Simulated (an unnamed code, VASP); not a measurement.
## Ca4Mg4Si37B6O91 (glassy 77SiO2-6B2O3-8CaO-8MgO (mol %)): VASP beside the unnamed code

Aim: how closely do two programs agree when they are given the same cell, functional and k mesh? Of the first pair: The structure shown is the start of the unnamed-code relaxation below; VASP solves that cell, so the two are compared at the walk's first step.

Calculated with the unnamed code; plane waves, with VASP 6.6.1 beside it; PBE.

### Step 1. Set-up

The cell holds 142 atoms: 37 Si, 6 B, 4 Ca, 4 Mg and 91 O. Cell: a = 12.805 Å, b = 12.955 Å, c = 12.307 Å, α = 89.8°, β = 90.1°, γ = 88.7°. As first built, before any earlier steps moved the atoms or strained the cell (in the runner's words): 142 atoms (37 Si, 6 B, 4 Ca, 4 Mg, 91 O) placed at random at 2.31 g/cm^3, melted at 3000 K for 20 ps at fixed volume with the Buckingham and Coulomb pair potential of Guillot and Sator (Geochim. Cosmochim. Acta 71, 1249 (2007)) with the boron terms of Wang et al. (J. Non-Cryst. Solids 498, 294 (2018)). Quenched from 3000 K to 300 K at 10 K/ps and fixed volume, held 10 ps at zero pressure.

### Step 2. The unnamed code: relaxation, PBE

The unnamed code runs on its default PAW (the set named soft_2) files.

The two programs are compared at the cell with which this relaxation starts, whose forces are those of its first step.

input.yaml reads:

```yaml
crystal:
  lattice:
    - [12.80464, 0.14167, -0.01582]
    - [0.14309, 12.95453, 0.01851]
    - [-0.01598, 0.01851, 12.30661]
  atoms:
    - { symbol: Si, position: [0.11594, 0.18188, 0.49531] }
    - { symbol: Si, position: [0.90699, 0.59018, 0.81814] }
    - { symbol: Si, position: [0.64912, 0.72706, 0.57326] }
    - { symbol: Si, position: [0.93443, 0.53205, 0.48343] }
    - { symbol: Si, position: [0.33779, 0.27904, 0.45721] }
    - { symbol: Si, position: [0.22865, 0.20655, 0.10948] }
    - { symbol: Si, position: [0.56415, 0.21886, 0.8933] }
    - { symbol: Si, position: [0.98619, 0.0687, 0.3166] }
    - { symbol: Si, position: [0.84425, 0.37876, 0.771] }
    - { symbol: Si, position: [0.52056, 0.11081, 0.16947] }
    - { symbol: Si, position: [0.20833, 0.03094, 0.66741] }
    - { symbol: Si, position: [0.39785, 0.77735, 0.07007] }
    - { symbol: Si, position: [0.08689, 0.50758, 0.94364] }
    - { symbol: Si, position: [0.28019, 0.39644, 0.24316] }
    - { symbol: Si, position: [0.96295, 0.78845, 0.69784] }
    - { symbol: Si, position: [0.8165, 0.902, 0.32566] }
    - { symbol: Si, position: [0.16055, 0.82372, 0.05427] }
    - { symbol: Si, position: [0.1866, 0.78727, 0.61524] }
    - { symbol: Si, position: [0.56984, 0.62811, 0.76819] }
    - { symbol: Si, position: [0.29239, 0.41815, 0.66513] }
    - { symbol: Si, position: [0.42483, 0.53632, 0.1006] }
    - { symbol: Si, position: [0.65957, 0.26494, 0.26914] }
    - { symbol: Si, position: [0.63359, 0.29868, 0.65499] }
    - { symbol: Si, position: [0.37651, 0.10553, 0.95769] }
    - { symbol: Si, position: [0.00389, 0.91426, 0.90354] }
    - { symbol: Si, position: [0.04841, 0.37784, 0.63911] }
    - { symbol: Si, position: [0.03741, 0.48055, 0.25567] }
    - { symbol: Si, position: [0.69692, 0.05417, 0.01831] }
    - { symbol: Si, position: [0.58616, 0.91711, 0.43855] }
    - { symbol: Si, position: [0.41339, 0.92786, 0.27597] }
[... 106 atom lines left out ...]
    - { symbol: O, position: [0.29932, 0.29708, 0.16132] }
    - { symbol: O, position: [0.276, 0.77137, 0.03411] }
    - { symbol: O, position: [0.81376, 0.88251, 0.19261] }
    - { symbol: O, position: [0.08153, 0.74486, 0.68345] }
    - { symbol: O, position: [0.9131, 0.26016, 0.04624] }
    - { symbol: O, position: [0.30371, 0.60253, 0.80937] }
kpoints:
  mp_grid: { grid: [1, 1, 1] }
hamiltonian:
  xc: pbe
scf:
  occupations: { method: fixed }
output:
  forces: true
  eigenvalues: true
  stress: true
relax:
  f_tol: 0.05
  max_steps: 70
```

Run with:

```bash
> dft run input.yaml --threads 4 --pin off --max-ram 8192MiB --backend cpu --events-out ev --progress --plain --runs-dir out
```

Numbers of over 12 decimals in the logs are rounded to 6 here.

What it wrote:

```text
Warning: output.stress: scf.convergence.dr2_threshold = 1e-7 eV (the SCF's general default) is looser than the 1.08e-8 eV advised for a printed stress (1e-10 eV for each atom of the cell: 142, of which 108 are counted). What an SCF threshold leaves in a stress goes as its square root, and in the free energy as the threshold itself, and one threshold admits the most on a small cell: [figures from the program's tests c [...]
Engine: dft, x86_64-unknown-linux-gnu
Pseudopotentials: kind: paw
Pseudopotential: Si, paw, valence charge 4, recommended cutoff 420 eV (normal), Si.paw
Pseudopotential: B, paw, valence charge 3, recommended cutoff 420 eV (normal), B.paw
Pseudopotential: Ca, paw, valence charge 10, recommended cutoff 420 eV (normal), Ca.paw
Pseudopotential: Mg, paw, valence charge 10, recommended cutoff 420 eV (normal), Mg.paw
Pseudopotential: O, paw, valence charge 6, recommended cutoff 420 eV (normal), O.paw
Functional definition: PBE
  parameter kappa = 0.804
  parameter beta = 0.066725
  exchange = pbe_x(kappa = kappa, mu = beta*pi^2/3)
  correlation = pbe_c(beta = beta)
Crystal: 142 atoms, lattice volume = 2041.140 Å³
Basis set: ecut = 420 eV, 39915 PW (Γ), exchange–correlation on 180×180×180 points (8 copies of the dense FFT grid, shifted against one another)
Bands: 538, of which v1, the nominal top of the filled ones, is band 396 counted from 1 (395 counted from 0)
Symmetry: 1 space group operations
Space group: P1 (ITA 1), of the structure as read, at distance tolerance 1.3e-4 Å
k-points: 1
Non-local potential: Si, projectors of the file, l = 0: 2, l = 1: 2, l = 2: 2
Non-local potential: B, projectors of the file, l = 0: 2, l = 1: 2, l = 2: 1
Non-local potential: Ca, projectors of the file, l = 0: 3, l = 1: 2, l = 2: 2
Non-local potential: Mg, projectors of the file, l = 0: 3, l = 1: 2, l = 2: 1
Non-local potential: O, projectors of the file, l = 0: 2, l = 1: 2, l = 2: 1
PAW form: soft (Blöchl's): semilocal exchange-correlation on the pseudo side does not see the compensation charge
PAW one-centre angular grid: Si, 110 points (default); XC on 64 Gauss nodes
PAW one-centre angular grid: B, 110 points (default); XC on 64 Gauss nodes
PAW one-centre angular grid: Ca, 110 points (default); XC on 64 Gauss nodes
PAW one-centre angular grid: Mg, 110 points (default); XC on 64 Gauss nodes
PAW one-centre angular grid: O, 110 points (default); XC on 64 Gauss nodes
Initial density: superposition of atomic densities (neutral atoms: chi_scale 0, normalization atom), corrected by the library's trained network
Initial wavefunctions: pseudopotential atomic-orbital guess
Functional: x = pbe(κ = 0.804, μ = 0.219515), c = pbe(β = 0.066725)
SCF iter   1: F=—  HF=-91216.269115 eV  |F-HF|=—  |Δ(HF+E_count)|=         —  Δρ=2.24e-3  dr2=1.95e-1  ethr=1.77e-3  ⟨swp⟩=5.0  Hψ=2105  notcnv=0  defer=140
preconditioner: auto → Resta (q_TF=auto, 2.330 Å⁻¹)  ε∞=2.9  [insulator: Δε(μ)=4.003 eV  Ē_g=16.157 eV  n_scr=450 (ndim 8)  ℏωp=22.5 eV  f_vac=0.218  ε∞_Penn≈2.9]
SCF iter   2: F=—  HF=-91216.244478 eV  |F-HF|=—  |Δ(HF+E_count)|=   2.46e-2  Δρ=1.12e-3  dr2=4.95e-2  ethr=2.46e-5  ⟨swp⟩=3.0  Hψ=836  notcnv=0  defer=140
SCF iter   3: F=—  HF=-91216.241610 eV  |F-HF|=—  |Δ(HF+E_count)|=   2.87e-3  Δρ=5.90e-4  dr2=1.30e-2  ethr=6.25e-6  ⟨swp⟩=3.0  Hψ=778  notcnv=0  defer=140
SCF iter   4: F=—  HF=-91216.238852 eV  |F-HF|=—  |Δ(HF+E_count)|=   2.76e-3  Δρ=2.23e-4  dr2=1.44e-3  ethr=1.64e-6  ⟨swp⟩=2.0  Hψ=824  notcnv=0  defer=140
SCF iter   5: F=—  HF=-91216.238703 eV  |F-HF|=—  |Δ(HF+E_count)|=   1.50e-4  Δρ=1.32e-4  dr2=3.26e-4  ethr=1.82e-7  ⟨swp⟩=2.0  Hψ=779  notcnv=0  defer=140
SCF iter   6: F=-91216.238659 eV  HF=-91216.238666 eV  |F-HF|=7.15e-6  |Δ(HF+E_count)|=   3.63e-5  Δρ=4.01e-5  dr2=3.14e-5  ethr=7.89e-9  ⟨swp⟩=18.0  Hψ=4389  notcnv=0
SCF 1 converged in 6 iterations: F = -91216.238659 eV  dr2 = 3.14e-5
[...]
- { symbol: Si, position: [0.194079, 0.995079, 0.226193] }
    - { symbol: Si, position: [0.566284, 0.163747, 0.470649] }
    - { symbol: B, position: [0.082073, 0.108174, 0.855637] }
    - { symbol: B, position: [0.859307, 0.669104, 0.024895] }
    - { symbol: B, position: [0.872389, 0.751948, 0.495244] }
    - { symbol: B, position: [0.339847, 0.632308, 0.703063] }
    - { symbol: B, position: [0.446645, 0.914664, 0.901214] }
    - { symbol: B, position: [0.041296, 0.653228, 0.125440] }
    - { symbol: Ca, position: [0.629855, 0.455918, 0.939727] }
    - { symbol: Ca, position: [0.636011, 0.804488, 0.890767] }
    - { symbol: Ca, position: [0.064488, 0.747499, 0.356429] }
    - { symbol: Ca, position: [0.483148, 0.055228, 0.698139] }
    - { symbol: Mg, position: [0.867907, 0.420126, 0.046428] }
    - { symbol: Mg, position: [0.713424, 0.596910, 0.406674] }
    - { symbol: Mg, position: [0.718405, 0.487987, 0.617608] }
    - { symbol: Mg, position: [0.496743, 0.518760, 0.598555] }
    - { symbol: O, position: [0.516975, 0.928344, 0.822079] }
    - { symbol: O, position: [0.553734, 0.223502, 0.210146] }
    - { symbol: O, position: [0.645269, 0.114452, 0.915220] }
    - { symbol: O, position: [0.462257, 0.825373, 0.966587] }
    - { symbol: O, position: [0.761669, 0.719566, 0.506990] }
    - { symbol: O, position: [0.447126, 0.208637, 0.452476] }
    - { symbol: O, position: [0.955615, 0.127755, 0.204151] }
    - { symbol: O, position: [0.563041, 0.035838, 0.482428] }
    - { symbol: O, position: [0.029378, 0.552831, 0.832763] }
    - { symbol: O, position: [0.882286, 0.00717604, 0.352989] }
    - { symbol: O, position: [0.457416, 0.645553, 0.703189] }
    - { symbol: O, position: [0.999274, 0.483632, 0.586292] }
    - { symbol: O, position: [0.092296, 0.755559, 0.138351] }
    - { symbol: O, position: [0.231277, 0.211180, 0.443566] }
    - { symbol: O, position: [0.153811, 0.081497, 0.780057] }
    - { symbol: O, position: [0.287841, 0.717027, 0.655668] }
    - { symbol: O, position: [0.721202, 0.929894, 0.994792] }
    - { symbol: O, position: [0.769071, 0.230032, 0.207393] }
    - { symbol: O, position: [0.962338, 0.341437, 0.730739] }
    - { symbol: O, position: [0.858746, 0.593010, 0.943833] }
    - { symbol: O, position: [0.467024, 0.041918, 0.261815] }
    - { symbol: O, position: [0.432630, 0.661589, 0.104509] }
    - { symbol: O, position: [0.156434, 0.424663, 0.261997] }
    - { symbol: O, position: [0.267858, 0.164633, 0.988489] }
[...]
- { symbol: O, position: [0.107391, 0.843362, 0.935479] }
    - { symbol: O, position: [0.590561, 0.270299, 0.774434] }
    - { symbol: O, position: [0.297727, 0.297705, 0.161233] }
    - { symbol: O, position: [0.275176, 0.771290, 0.034646] }
    - { symbol: O, position: [0.814574, 0.882921, 0.192551] }
    - { symbol: O, position: [0.081764, 0.743989, 0.683585] }
    - { symbol: O, position: [0.914019, 0.259922, 0.047724] }
    - { symbol: O, position: [0.303938, 0.602165, 0.809650] }
```

Run time: 60 s. Hardware: 4 threads of Intel Xeon 6975P-C (Granite Rapids), shared host; peak memory 3.2 GiB.

### Step 3. VASP: single point, PBE, start cell, pair 1

The same cell, functional and mesh now go to VASP, with its own data sets.

Lines of VASP's logs that name or quote its potential files are left out.

INCAR reads:

```
SYSTEM = Ca4Mg4Si37B6O91
PREC = Accurate
ENCUT = 520
EDIFF = 1E-06
NELM = 120
ISMEAR = 0
SIGMA = 0.01
LREAL = Auto
ALGO = Normal
GGA = PE
NBANDS = 479
LORBIT = 11
LWAVE = .FALSE.
LCHARG = .FALSE.
ISIF = 2
LASPH = .TRUE.
GGA_COMPAT = .FALSE.
EFERMI = MIDGAP
```

POSCAR reads:

```
Ca4Mg4Si37B6O91
1.0
   12.8046400000      0.1416700000     -0.0158200000
    0.1430900000     12.9545300000      0.0185100000
   -0.0159800000      0.0185100000     12.3066100000
Si B Ca Mg O
37 6 4 4 91
Direct
    0.1159415193      0.1818828168      0.4953084191
    0.9069935179      0.5901767540      0.8181395580
    0.6491182591      0.7270605987      0.5732619429
    0.9344264234      0.5320510736      0.4834259281
    0.3377898787      0.2790438858      0.4572078528
    0.2286510171      0.2065517303      0.1094772636
    0.5641515953      0.2188610233      0.8932982975
    0.9861915977      0.0687038461      0.3165965154
    0.8442505413      0.3787573723      0.7710039763
    0.5205575508      0.1108118741      0.1694686102
    0.2083336792      0.0309414279      0.6674074431
    0.3978470526      0.7773527902      0.0700684543
    0.0868864807      0.5075771997      0.9436375485
    0.2801921028      0.3964408021      0.2431615628
    0.9629503507      0.7884471156      0.6978395934
    0.8165037675      0.9020009116      0.3256640986
    0.1605512270      0.8237234504      0.0542710624
    0.1866027805      0.7872671529      0.6152368313
    0.5698402754      0.6281085899      0.7681878749
    0.2923936454      0.4181521870      0.6651292005
    0.4248277074      0.5363183751      0.1006039455
    0.6595726701      0.2649402575      0.2691423873
    0.6335929077      0.2986766054      0.6549890616
    0.3765121960      0.1055331762      0.9576888358
    0.0038905400      0.9142612094      0.9035419643
    0.0484080887      0.3778378767      0.6391095547
    0.0374101898      0.4805475535      0.2556672304
    0.6969224907      0.0541685487      0.0183090757
    0.5861608503      0.9171109242      0.4385527242
    0.4133924988      0.9278627990      0.2759708099
[... 106 atom lines left out ...]
    0.2993187631      0.2970782751      0.1613227610
    0.2759991225      0.7713724708      0.0341107910
    0.8137596200      0.8825136474      0.1926069283
    0.0815282360      0.7448590694      0.6834540491
    0.9130996420      0.2601626854      0.0462377231
    0.3037115970      0.6025299114      0.8093660146
```

KPOINTS reads:

```
Automatic mesh
0
Gamma
1 1 1
0 0 0
```

The projector-augmented-wave data sets are Si, B, Ca_sv, Mg and O (PBE family, release 64).

Run with:

```bash
> export OMP_NUM_THREADS=3
> mpirun -np 1 vasp_gam
```

What it wrote:

```text
[banner, memory and clock lines left out]
running    1 mpi-ranks, on    1 nodes
[...]
Offloading initialized ...    1 GPUs detected
[...]
LDA part: xc-table for (Slater+PW92), standard interpolation
 POSCAR, INCAR and KPOINTS ok, starting setup
[...]
entering main loop
       N       E                     dE             d eps       ncg     rms          rms(c)
DAV:   1     0.747159002593E+04    0.74716E+04   -0.44511E+05   998   0.155E+03
DAV:   2    -0.517402782654E+03   -0.79890E+04   -0.77309E+04  1189   0.391E+02
DAV:   3    -0.121445105889E+04   -0.69705E+03   -0.69266E+03  1140   0.125E+02
DAV:   4    -0.123277721390E+04   -0.18326E+02   -0.18251E+02  1212   0.208E+01
[...]
DAV:  18    -0.108909891180E+04    0.44580E-05   -0.99570E-06  1108   0.512E-03    0.181E-02
DAV:  19    -0.108909890758E+04    0.42234E-05   -0.14656E-05  1036   0.857E-03    0.770E-03
DAV:  20    -0.108909890720E+04    0.38343E-06   -0.64553E-06  1116   0.568E-03
   1 F= -.10890989E+04 E0= -.10890989E+04  d E =0.000000E+00
```

From OUTCAR (step 3):

```text
  Total      -36.3777875     -6.3666258     -8.8083280      1.8673089      0.6619822      1.1060041
  in kB      -28.5544709     -4.9974351     -6.9140309      1.4657301      0.5196180      0.8681496
  external PRESSURE =     -13.4886456 kB  Pullay stress =       0.0000000 kB

  FREE ENERGIE OF THE ION-ELECTRON SYSTEM (eV)
  ---------------------------------------------------
  free  energy   TOTEN  =     -1089.0989071961 eV

  energy  without entropy=    -1089.0989071961  energy(sigma->0) =    -1089.09890720

[... 3 further parts left out ...]
[key lines of the parts left out:]
E-fermi :   3.1833
```

The run ends at a pressure of -1.35 GPa, with forces up to 0.39 eV/Å.

### Step 4. Side by side

Known differences besides the potentials themselves: fixed occupations in the unnamed code, narrow Gaussian smearing in VASP; the data sets hold 792 valence electrons in the unnamed code (on its default PAW (the set named soft_2) files) and 760 in VASP; the cutoff is 420 eV in the unnamed code and 520 eV in VASP (PREC = Accurate, projectors in real space). Total energies have different zeros and are not compared.

Forces on 10 of the 142 atoms, those with the largest forces and the largest differences (eV/Å; atoms numbered as in POSCAR):

| atom | unnamed code x, y, z | VASP x, y, z |
| --- | --- | --- |
| Si7 | -0.114, -0.165, 0.028 | -0.114, -0.224, -0.074 |
| Si11 | 0.370, 0.179, -0.035 | 0.302, 0.173, -0.007 |
| Si12 | -0.379, 0.033, -0.142 | -0.332, 0.014, -0.143 |
| Si13 | 0.266, -0.163, -0.135 | 0.279, -0.197, -0.141 |
| Si31 | -0.227, -0.068, 0.243 | -0.205, -0.102, 0.309 |
| O60 | -0.377, 0.087, 0.012 | -0.368, 0.087, 0.006 |
| O99 | 0.163, 0.101, 0.113 | 0.089, 0.066, 0.019 |
| O105 | 0.357, 0.093, -0.012 | 0.285, 0.094, 0.004 |
| O119 | -0.345, -0.142, 0.078 | -0.329, -0.114, 0.054 |
| O133 | 0.055, 0.002, -0.031 | 0.040, 0.002, 0.087 |

The forces differ by 26 meV/Å r.m.s., which is 22.0 % of the r.m.s. force of 0.117 eV/Å (both taken over all components).

(Part 1 of 2 ends here.)

[Lines on the potential files, build, host, timing and source positions are cut from VASP's logs without a mark.]

[Logs are printed without paths, hosts, clocks, repeated set-up lines and the standing remarks that a program may print on its own settings, such as how far it seeks lower states.]

[Hosts, paths, dates, database ids (printed as entryN), source tags and the programs' standing remarks are cut or masked in the printed files.]

[VASP runs that did not converge can be left out without a line of their own.]
